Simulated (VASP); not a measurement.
# LuSi2Os2 (I4/mmm) in VASP: notebook, part 2 of 2

VASP 6.6.1. Earlier steps stand in the parts before.

## Step 3: Single point, r2SCAN

This run uses another cell than the first one, of 16.29 Å³/atom.

The input, POSCAR:

```
LuSi2Os2
1.0
   -2.0728244300      2.0728244300      4.7405831500
    2.0728244300     -2.0728244300      4.7405831500
    2.0728244300      2.0728244300     -4.7405831500
Lu Si Os
1 2 2
Direct
    0.0000000000      0.0000000000      0.0000000000
    0.3724551468      0.3724551468      0.0000000000
    0.6275448532      0.6275448532      0.0000000000
    0.7500000000      0.2500000000      0.5000000000
    0.2500000000      0.7500000000      0.5000000000
```

The input, INCAR.step1:

```
ALGO = Normal ; EDIFF = 1E-4
ENCUT = 520 ; GGA = PE
ISMEAR = -1 ; LASPH = T
LCHARG = F ; LREAL = F
LWAVE = T ; NBANDS = 32
NELM = 60 ; PREC = Accurate
SIGMA = 0.1
```

The input, INCAR.step2:

```
ALGO = Normal ; EDIFF = 1E-7
ENCUT = 520 ; ISIF = 2
ISMEAR = -1 ; ISTART = 1
LASPH = T ; LCHARG = F
LMIXTAU = T ; LREAL = F
LWAVE = F ; METAGGA = R2SCAN
NBANDS = 32 ; NELM = 60
PREC = Accurate ; SIGMA = 0.1
```

The input, KPOINTS:

```
k-points
0
Gamma
  11 11 11
```

Potentials or basis: VASP PAW PBE potentials, release 64 (Lu, Si, Os).

Command:

```sh
cat potpaw_PBE.64/Lu/POTCAR potpaw_PBE.64/Si/POTCAR potpaw_PBE.64/Os/POTCAR > POTCAR
cp INCAR.step1 INCAR
mpirun -np 1 vasp_std > vasp.out
cp INCAR.step2 INCAR
mpirun -np 1 vasp_std > vasp.out
```

OUTCAR:

```text
EDIFF = 1E-7
   ENCUT = 520
   ISIF = 2
   ISMEAR = -1
   ISTART = 1
   LASPH = T
   LREAL = F
   METAGGA = R2SCAN
   NELM = 60
   PREC = Accurate

 ion  position               nearest neighbor table
   1  0.000  0.000  0.000-   4 3.15   5 3.15   4 3.15   5 3.15   4 3.15   5 3.15   4 3.15   5 3.15
                             3 3.17   3 3.17   2 3.17   2 3.17   3 3.17   2 3.17   3 3.17   2 3.17
   2  0.372  0.372  0.000-   4 2.38   5 2.38   5 2.38   4 2.38   3 2.42   1 3.17   1 3.17   1 3.17
                             1 3.17
[... 1050 lines left out ...]
  --------------------------------------------------------------------------------------
  -------------------------------------------------------------------------------------
  Total        0.3934585      0.3934585      0.2149826      0.0000000      0.0000000      0.0000000
  in kB        7.7373591      7.7373591      4.2276308      0.0000000      0.0000000      0.0000000
  external PRESSURE =       6.5674496 kB  Pullay stress =       0.0000000 kB

 VOLUME and BASIS-vectors are now :
 -----------------------------------------------------------------------------
  energy-cutoff  :      520.00
  volume of cell :       81.47
      direct lattice vectors                 reciprocal lattice vectors
    -2.072824430  2.072824430  4.740583150     0.000000000  0.241216763  0.105472256
     2.072824430 -2.072824430  4.740583150     0.241216763  0.000000000  0.105472256
     2.072824430  2.072824430 -4.740583150     0.241216763  0.241216763  0.000000000

 POSITION                                       TOTAL-FORCE (eV/Angst)
 -----------------------------------------------------------------------------------
      0.00000      0.00000      0.00000        -0.000000     -0.000000      0.000000
      0.00000      0.00000      3.53131         0.000000      0.000000      0.071798
      0.00000      0.00000      5.94986         0.000000      0.000000     -0.071798
      0.00000      2.07282      2.37029        -0.000000     -0.000000      0.000000
      2.07282      0.00000      2.37029        -0.000000     -0.000000      0.000000
 -----------------------------------------------------------------------------------
    total drift:                               -0.000000     -0.000000      0.000000

  FREE ENERGIE OF THE ION-ELECTRON SYSTEM (eV)
  ---------------------------------------------------
  free  energy   TOTEN  =      -165.4235160690 eV

  energy  without entropy=     -165.3365923293  energy(sigma->0) =     -165.38005420
```

OSZICAR.step1:

```text
N       E                     dE             d eps       ncg     rms          rms(c)
DAV:   1     0.302901594626E+03    0.30290E+03   -0.19779E+04 11768   0.426E+03
DAV:   2    -0.123493514856E+01   -0.30414E+03   -0.28505E+03  9600   0.664E+02
DAV:   3    -0.403840763944E+02   -0.39149E+02   -0.36846E+02  9472   0.140E+02
DAV:   4    -0.430332373402E+02   -0.26492E+01   -0.26181E+01 11784   0.376E+01
DAV:   5    -0.431748305468E+02   -0.14159E+00   -0.14148E+00 12168   0.669E+00    0.240E+01
DAV:   6    -0.416309927494E+02    0.15438E+01   -0.53733E+00 13096   0.286E+01    0.911E+00
DAV:   7    -0.413310710511E+02    0.29992E+00   -0.13124E+00 13664   0.231E+01    0.581E+00
DAV:   8    -0.412469019763E+02    0.84169E-01   -0.44765E-01 12992   0.718E+00    0.714E-01
DAV:   9    -0.412441436117E+02    0.27584E-02   -0.28023E-02 13056   0.172E+00    0.313E-01
DAV:  10    -0.412436801235E+02    0.46349E-03   -0.59991E-03 11304   0.449E-01    0.176E-01
DAV:  11    -0.412436512355E+02    0.28888E-04   -0.87791E-04 11688   0.196E-01
   1 F= -.41243651E+02 E0= -.41198169E+02  d E =-.909643E-01
```

It took 21 min on 1 thread of Intel Xeon 6975P-C (Granite Rapids), shared host; peak memory 0.53 GiB.

Results:

```
Free energy            : -165.4235 eV
Pressure               : 0.7 GPa
Largest force          : 0.072 eV/Å
Band gap on the k mesh : zero (an odd number of electrons rules out a gap without spin polarisation)
```

Forces on the atoms (eV/Å):
```
Lu   0.000  0.000  0.000
Si   0.000  0.000  0.072
Si   0.000  0.000 -0.072
Os   0.000  0.000  0.000
Os   0.000  0.000  0.000
```

Caveat: the PAW data sets were made with another functional, which shifts forces and pressure a little; spin-orbit coupling is left out, which moves the levels of the heavy elements.

## Step 4: Single point, r2SCAN

This run uses another cell than the first one, of 16.29 Å³/atom.

The input, POSCAR:

```
LuSi2Os2
1.0
   -2.0728244349      2.0728244349      4.7405831543
    2.0728244349     -2.0728244349      4.7405831543
    2.0728244349      2.0728244349     -4.7405831543
Lu Si Os
1 2 2
Direct
    0.0000000000      0.0000000000      0.0000000000
    0.3724052284      0.3724052284      0.0000000000
    0.6275947716      0.6275947716      0.0000000000
    0.7500000000      0.2500000000      0.5000000000
    0.2500000000      0.7500000000      0.5000000000
```

The input, INCAR.step1:

```
SYSTEM = LuSi2Os2
  ALGO = Normal
  EDIFF = 1E-4
  ENCUT = 520
  GGA = PE
  ISMEAR = -1
  LASPH = .TRUE.
  LCHARG = .FALSE.
  LREAL = .FALSE.
  LWAVE = .TRUE.
  NBANDS = 32
  NELM = 100
  PREC = Accurate
  SIGMA = 0.1
```

The input, INCAR.step2:

```
SYSTEM = LuSi2Os2
  ALGO = Normal
  EDIFF = 1E-6
  ENCUT = 520
  ISIF = 2
  ISMEAR = -1
  ISTART = 1
  LASPH = .TRUE.
  LCHARG = .TRUE.
  LELF = .TRUE.
  LMIXTAU = .TRUE.
  LREAL = .FALSE.
  LVHAR = .TRUE.
  LWAVE = .FALSE.
  METAGGA = R2SCAN
  NBANDS = 32
  NELM = 100
  PREC = Accurate
  SIGMA = 0.1
```

The input, KPOINTS:

```
k-points
0
G
  8 8 8
  0 0 0
```

Potentials or basis: VASP PAW PBE potentials, release 64 (Lu, Si, Os).

Command:

```sh
cat potpaw_PBE.64/Lu/POTCAR potpaw_PBE.64/Si/POTCAR potpaw_PBE.64/Os/POTCAR > POTCAR
cp INCAR.step1 INCAR
mpirun -np 1 vasp_std > vasp.out
cp INCAR.step2 INCAR
mpirun -np 1 vasp_std > vasp.out
```

OUTCAR:

```text
SYSTEM = LuSi2Os2
   EDIFF = 1E-6
   ENCUT = 520
   ISIF = 2
   ISMEAR = -1
   ISTART = 1
   LASPH = .TRUE.
   LREAL = .FALSE.
   METAGGA = R2SCAN
   NELM = 100
   PREC = Accurate

 ion  position               nearest neighbor table
   1  0.000  0.000  0.000-   4 3.15   5 3.15   4 3.15   5 3.15   4 3.15   5 3.15   4 3.15   5 3.15
                             2 3.17   3 3.17   3 3.17   2 3.17   3 3.17   2 3.17   3 3.17   2 3.17
   2  0.372  0.372  0.000-   4 2.38   5 2.38   5 2.38   4 2.38   3 2.42   1 3.17   1 3.17   1 3.17
                             1 3.17
   3  0.628  0.628  0.000-   4 2.38   5 2.38   5 2.38   4 2.38   2 2.42   1 3.17   1 3.17   1 3.17
                             1 3.17
   4  0.750  0.250  0.500-   3 2.38   2 2.38   2 2.38   3 2.38   5 2.93   5 2.93   5 2.93   5 2.93
                             1 3.15   1 3.15   1 3.15   1 3.15
   5  0.250  0.750  0.500-   3 2.38   2 2.38   2 2.38   3 2.38   4 2.93   4 2.93   4 2.93   4 2.93
                             1 3.15   1 3.15   1 3.15   1 3.15

  LATTYP: Found a body centered tetragonal cell.
 ALAT       =     4.1456488698
 C/A-ratio  =     2.2870162443

  Lattice vectors:

 A1 = (  -2.0728244349,   2.0728244349,   4.7405831543)
 A2 = (   2.0728244349,  -2.0728244349,   4.7405831543)
 A3 = (   2.0728244349,   2.0728244349,  -4.7405831543)

Analysis of symmetry for initial positions (statically):
=====================================================================
 Subroutine PRICEL returns:
 Original cell was already a primitive cell.

 Routine SETGRP: Setting up the symmetry group for a
 body centered tetragonal supercell.

 Subroutine GETGRP returns: Found 16 space group operations
 (whereof 16 operations were pure point group operations)
 out of a pool of 16 trial point group operations.

The static configuration has the point symmetry D_4h.

Analysis of symmetry for dynamics (positions and initial velocities):
=====================================================================
 Subroutine PRICEL returns:
 Original cell was already a primitive cell.

 Routine SETGRP: Setting up the symmetry group for a
 body centered tetragonal supercell.

 Subroutine GETGRP returns: Found 16 space group operations
 (whereof 16 operations were pure point group operations)
 out of a pool of 16 trial point group operations.

The dynamic configuration has the point symmetry D_4h.

 Subroutine INISYM returns: Found 16 space group operations
 (whereof 16 operations are pure point group operations),
 and found     1 'primitive' translations

----------------------------------------------------------------------------------------

                                     Primitive cell

  volume of cell :      81.4736

  direct lattice vectors                    reciprocal lattice vectors
    -2.072824435  2.072824435  4.740583154     0.000000000  0.241216763  0.105472256
     2.072824435 -2.072824435  4.740583154     0.241216763  0.000000000  0.105472256
     2.072824435  2.072824435 -4.740583154     0.241216763  0.241216763  0.000000000

  length of vectors
     5.573717872  5.573717872  5.573717872     0.263267779  0.263267779  0.341132017

  position of ions in fractional coordinates (direct lattice)
     0.000000000  0.000000000  0.000000000
     0.372405228  0.372405228  0.000000000
     0.627594772  0.627594772  0.000000000
     0.750000000  0.250000000  0.500000000
     0.250000000  0.750000000  0.500000000

[... 38 lines left out ...]
  0.250000  0.000000  0.000000      8.000000
  0.375000 -0.000000  0.000000      8.000000
  0.500000  0.000000  0.000000      4.000000
  0.125000  0.125000  0.000000      8.000000
[... 16 lines left out ...]
  0.250000  0.125000  0.125000     16.000000
  0.375000  0.125000  0.125000      8.000000
 [... further k-points ...]
   k-points           NKPTS =     59   k-points in BZ     NKDIM =     59   number of bands    NBANDS=     32
   number of dos      NEDOS =    301   number of ions     NIONS =      5
   total plane-waves  NPLWV =  74088
   dimension x,y,z NGX =    42 NGY =   42 NGZ =   42
   dimension x,y,z NGXF=    84 NGYF=   84 NGZF=   84
   ions per type =               1   2   2
   NGX,Y,Z   is equivalent  to a cutoff of  12.53, 12.53, 12.53 a.u.
   NGXF,Y,Z  is equivalent  to a cutoff of  25.05, 25.05, 25.05 a.u.
 SYSTEM =  LuSi2Os2
   PREC   = accura    normal or accurate (medium, high low for compatibility)
   ISTART =      1    job   : 0-new  1-cont  2-samecut
   ICHARG =      0    charge: 1-file 2-atom 10-const
   ISPIN  =      1    spin polarized calculation?
   LNONCOLLINEAR =      F non collinear calculations
   LSORBIT =      F    spin-orbit coupling
   LASPH  =      T    aspherical Exc in radial PAW
   ENCUT  =  520.0 eV  38.22 Ry    6.18 a.u.  10.36 10.36 10.36*2*pi/ulx,y,z
   NELM   =    100;   NELMIN=  2; NELMDL=  0     # of ELM steps
   EDIFF  = 0.1E-05   stopping-criterion for ELM
   LREAL  =      F    real-space projection
   EDIFFG = 0.1E-04   stopping-criterion for IOM
   NSW    =      0    number of steps for IOM
   IBRION =     -1    ionic relax: 0-MD 1-quasi-New 2-CG
   NFREE  =      0    steps in history (QN), initial steepest desc. (CG)
   ISIF   =      2    stress and relaxation
   ISYM   =      2    0-nonsym 1-usesym 2-fastsym
   POTIM  = 0.5000    time-step for ionic-motion
   TEBEG  =    0.0;   TEEND  =   0.0 temperature during run
   PSTRESS=    0.0 pullay stress
   NELECT =      49.0000    total number of electrons
   NUPDOWN=      -1.0000    fix difference up-down
   EMIN   =  10.00;   EMAX   =-10.00  energy-range for DOS
   EFERMI =   0.00;   METHOD = LEGACY
   ISMEAR =    -1;   SIGMA  =   0.10  broadening in eV -4-tet -1-fermi 0-gaus
   EFERMI_NEDOS =   21; number of points for ismear=-14 and -15
   IALGO  =     38    algorithm
   IMIX   =      4    mixing-type and parameters
     AMIX     =   0.40;   BMIX     =  1.00
     AMIX_MAG =   1.60;   BMIX_MAG =  1.00
  volume/ion in A,a.u.               =      16.29       109.96
  Fermi-wavevector in a.u.,A,eV,Ry     =   1.381872  2.611360 25.981293  1.909571
  Thomas-Fermi vector in A             =   2.506616
   LORBIT       =      0    0 simple, 1 ext, 2 COOP (PROOUT), +10 PAW based schemes
   METAGGA = R2SCAN    functional components
   LHFCALC =     F    Hartree Fock is set to
   AEXX    =    0.0000 exact exchange contribution
   IVDW    =     0    specifies the selected vdW correction
   LEPSILON=     F    determine dielectric tensor
   LRPA    =     F    only Hartree local field effects (RPA)
 non-spin polarized calculation
  energy-cutoff  :      520.00
  volume of cell :       81.47
 maximum number of plane-waves:      2214
 NGX is ok and might be reduce to    42
   NGX = 21   NGY = 21   NGZ = 21

 number of electron      48.9999996 magnetization

 Free energy of the ion-electron system (eV)
  ---------------------------------------------------
  ext. energy  EPLUGINS =         0.00000000
  ---------------------------------------------------
  free energy    TOTEN  =      -165.42228990 eV

  energy without entropy =     -165.33591582  energy(sigma->0) =     -165.37910286

 E-fermi :   7.0438     XC(G=0): -13.1263

 val. band max:        7.0348787991   @ k =  -0.1250   0.1250   0.1250
 cond. band min:       7.1029866388   @ k =   0.3750   0.2500   0.1250
 fundamental gap:      0.0681078397
 Fermi energy:         7.0437655360

 k-point     1 :       0.0000    0.0000    0.0000
  band No.  band energies     occupation
      1     -50.7991      2.00000
      2     -20.8468      2.00000
      3     -20.8468      2.00000
      4     -20.7128      2.00000
      5      -5.0010      2.00000
      6      -1.2686      2.00000
[... 829 lines left out ...]
     31      12.0345      0.00000
     32      13.0218      0.00000

 [... further k-points ...]

------------------------ aborting loop because EDIFF is reached ----------------------------------------

  FORCE on cell =-STRESS in cart. coord.  units (eV):
  Direction    XX          YY          ZZ          XY          YZ          ZX
  --------------------------------------------------------------------------------------
  -------------------------------------------------------------------------------------
  Total        0.4317588      0.4317588      0.1577945      0.0000000      0.0000000      0.0000000
  in kB        8.4905332      8.4905332      3.1030275      0.0000000      0.0000000      0.0000000
  external PRESSURE =       6.6946980 kB  Pullay stress =       0.0000000 kB

 VOLUME and BASIS-vectors are now :
 -----------------------------------------------------------------------------
  energy-cutoff  :      520.00
  volume of cell :       81.47
      direct lattice vectors                 reciprocal lattice vectors
    -2.072824435  2.072824435  4.740583154     0.000000000  0.241216763  0.105472256
     2.072824435 -2.072824435  4.740583154     0.241216763  0.000000000  0.105472256
     2.072824435  2.072824435 -4.740583154     0.241216763  0.241216763  0.000000000

 POSITION                                       TOTAL-FORCE (eV/Angst)
 -----------------------------------------------------------------------------------
      0.00000      0.00000      0.00000         0.000000      0.000000      0.000000
      0.00000      0.00000      3.53084         0.000000      0.000000      0.067943
      0.00000      0.00000      5.95033        -0.000000     -0.000000     -0.067943
     -0.00000      2.07282      2.37029         0.000000      0.000000      0.000000
      2.07282     -0.00000      2.37029         0.000000      0.000000      0.000000
 -----------------------------------------------------------------------------------
    total drift:                               -0.000000      0.000000      0.000000

  FREE ENERGIE OF THE ION-ELECTRON SYSTEM (eV)
  ---------------------------------------------------
  free  energy   TOTEN  =      -165.4222899045 eV

  energy  without entropy=     -165.3359158160  energy(sigma->0) =     -165.37910286
```

Wall time 11 min (1 thread of AMD EPYC 9R45 (Zen 5), shared host); peak memory 0.37 GiB.

Results:

* Free energy: -165.4223 eV
* Pressure: 0.7 GPa
* Largest force: 0.068 eV/Å
* Band gap on the k mesh: zero (an odd number of electrons rules out a gap without spin polarisation)

Forces in eV/Å, atoms in the order of the input:
```
Lu   0.000  0.000  0.000
Si   0.000  0.000  0.068
Si   0.000  0.000 -0.068
Os   0.000  0.000  0.000
Os   0.000  0.000  0.000
```

Caveat: the PAW data sets were made with another functional, which shifts forces and pressure a little; spin-orbit coupling is left out, which moves the levels of the heavy elements.

## Step 5: Single point, r2SCAN

This run uses another cell than the first one, of 15.32 Å³/atom.

The input, POSCAR:

```
LuSi2Os2
1.0
   -2.0305100200      2.0305100200      4.6438094100
    2.0305100200     -2.0305100200      4.6438094100
    2.0305100200      2.0305100200     -4.6438094100
Lu Si Os
1 2 2
Direct
    0.0000000000      0.0000000000      0.0000000000
    0.3752921321      0.3752921321      0.0000000000
    0.6247078679      0.6247078679      0.0000000000
    0.7500000000      0.2500000000      0.5000000000
    0.2500000000      0.7500000000      0.5000000000
```

The input, INCAR.step1:

```
PREC = Accurate
ENCUT = 520
ISMEAR = -1
SIGMA = 0.1
LREAL = F
LASPH = T
NELM = 100
NBANDS = 32
GGA = PE
ALGO = Normal
EDIFF = 1E-4
LWAVE = T
LCHARG = F
```

The input, INCAR.step2:

```
PREC = Accurate
ENCUT = 520
EDIFF = 1E-7
ISMEAR = -1
SIGMA = 0.1
LREAL = F
LASPH = T
NELM = 100
ALGO = Normal
ISIF = 2
LWAVE = F
LCHARG = F
METAGGA = R2SCAN
LMIXTAU = T
NBANDS = 32
ISTART = 1
```

The input, KPOINTS:

```
Automatic mesh
0
Gamma
  11 11 11
```

Command:

```sh
cat potpaw_PBE.64/Lu/POTCAR potpaw_PBE.64/Si/POTCAR potpaw_PBE.64/Os/POTCAR > POTCAR
cp INCAR.step1 INCAR
mpirun -np 1 vasp_std > vasp.out
cp INCAR.step2 INCAR
mpirun -np 1 vasp_std > vasp.out
```

Run time: 26 min. Hardware: 1 thread of AMD EPYC 9R45 (Zen 5), shared host; peak memory 0.5 GiB.

It converged, with:

- Free energy: -165.2048 eV
- Pressure: 14.5 GPa
- Largest force: 0.093 eV/Å
- Band gap on the k mesh: zero (an odd number of electrons rules out a gap without spin polarisation)

Forces on the atoms (eV/Å):
```
Lu   0.000  0.000  0.000
Si   0.000  0.000  0.093
Si   0.000  0.000 -0.093
Os   0.000  0.000  0.000
Os   0.000  0.000  0.000
```

Levels at points of the mesh, in eV from the Fermi level:
| k point | band 20 | band 21 | band 22 | band 23 | band 24 | band 25 | band 26 | band 27 | band 28 | band 29 |
| --- | --- | --- | --- | --- | --- | --- | --- | --- | --- | --- |
| (0.00, 0.00, 0.00) | -1.96 | -1.10 | -1.09 | -0.39 | -0.39 | -0.22 | 0.50 | 2.88 | 3.63 | 3.63 |

Caveat: the cell stands under pressure; the PAW data sets were made with another functional, which shifts forces and pressure a little; spin-orbit coupling is left out, which moves the levels of the heavy elements.

## Step 6: The runs side by side

```csv
cell,k mesh,gap on the mesh (eV),pressure (GPa),largest force (eV/Å)
"a = 5.611 Å, angles 136.3, 136.3, 63.5°, 5 atoms, atomic positions A",11 × 11 × 11,none,-2.9,0.06
"a = 5.574 Å, angles 136.3, 136.3, 63.5°, 5 atoms, atomic positions A",11 × 11 × 11,none,0.7,0.07
"a = 5.574 Å, angles 136.3, 136.3, 63.5°, 5 atoms, atomic positions A",8 × 8 × 8,none,0.7,0.07
"a = 5.460 Å, angles 136.3, 136.3, 63.5°, 5 atoms, atomic positions B",11 × 11 × 11,none,14.5,0.09
```

Alike in all rows: task single point; level r2SCAN; potentials or basis VASP PAW PBE potentials, release 64 (Lu, Si, Os); no spin polarisation; cutoff (eV) 520; smearing fermi-dirac 0.1 eV.

Caveats: the PAW data sets were made with another functional, which shifts forces and pressure a little; spin-orbit coupling is left out, which moves the levels of the heavy elements; the cell stands under pressure (at least some runs).

Total energies depend on the potentials used, so only differences within one code and one set of settings carry meaning.
